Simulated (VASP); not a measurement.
# TiZn3 in VASP: the effect of target pressure

Crystal: TiZn3.

```xyz
4
Lattice="3.8808 0.0000 0.0000 0.0000 3.8808 0.0000 0.0000 0.0000 3.8808" Properties=species:S:1:pos:R:3 pbc="T T T"
Zn    1.9404    0.0000    1.9404
Zn    1.9404    1.9404    0.0000
Zn    0.0000    1.9404    1.9404
Ti    0.0000    0.0000    0.0000
```

The cell comes from a database or a generator and needn't be the stable form of this composition.

Alike in all runs:

- Program: VASP 6.6.1
- Task: relaxation of cell and atoms
- Functional: PBE
- Potentials or basis: VASP PAW PBE potentials, release 64 (Zn, Ti_sv)
- Cutoff: 600 eV
- k mesh: 5 × 5 × 5
- Occupations: fermi-dirac, width 0.05 eV
- Spin: no spin polarisation

Each run relaxes the cell or the atoms first.

| target pressure | target pressure | relaxed volume (Å³/atom) |
| --- | --- | --- |
| 0 GPa | - | 15.13 |
| 2 GPa | 2 GPa | ? |
| 5 GPa | 5 GPa | 14.46 |
| 10 GPa | 10 GPa | 13.92 |
| 20 GPa | 20 GPa | 13.10 |
| 30 GPa | 30 GPa | 12.47 |

What does the run with target pressure 2 GPa give?

Relaxed volume 14.84 Å³/atom.

Worked out: In Murnaghan's law V^(-B') rises as a straight line in P. The other rows fit best with B' = 4.2, V0 = 15.13 Å³/atom and B0 = 101 GPa, which gives 14.84 Å³/atom at 2 GPa, against the run's 14.84.

Caveats: the cell is relaxed towards a set pressure, so the enthalpy falls and the energy may rise (some runs).

Timing: 6 timed runs behind this (PBE cell relaxation; inputs of 4 atoms) took 29 to 69 s of wall time each (median 31 s), on one MPI rank of Intel Xeon Platinum 8488C (Sapphire Rapids). Launch command: `mpirun -np 1 vasp_std > vasp.out`. The hosts were shared, so the times are rough.
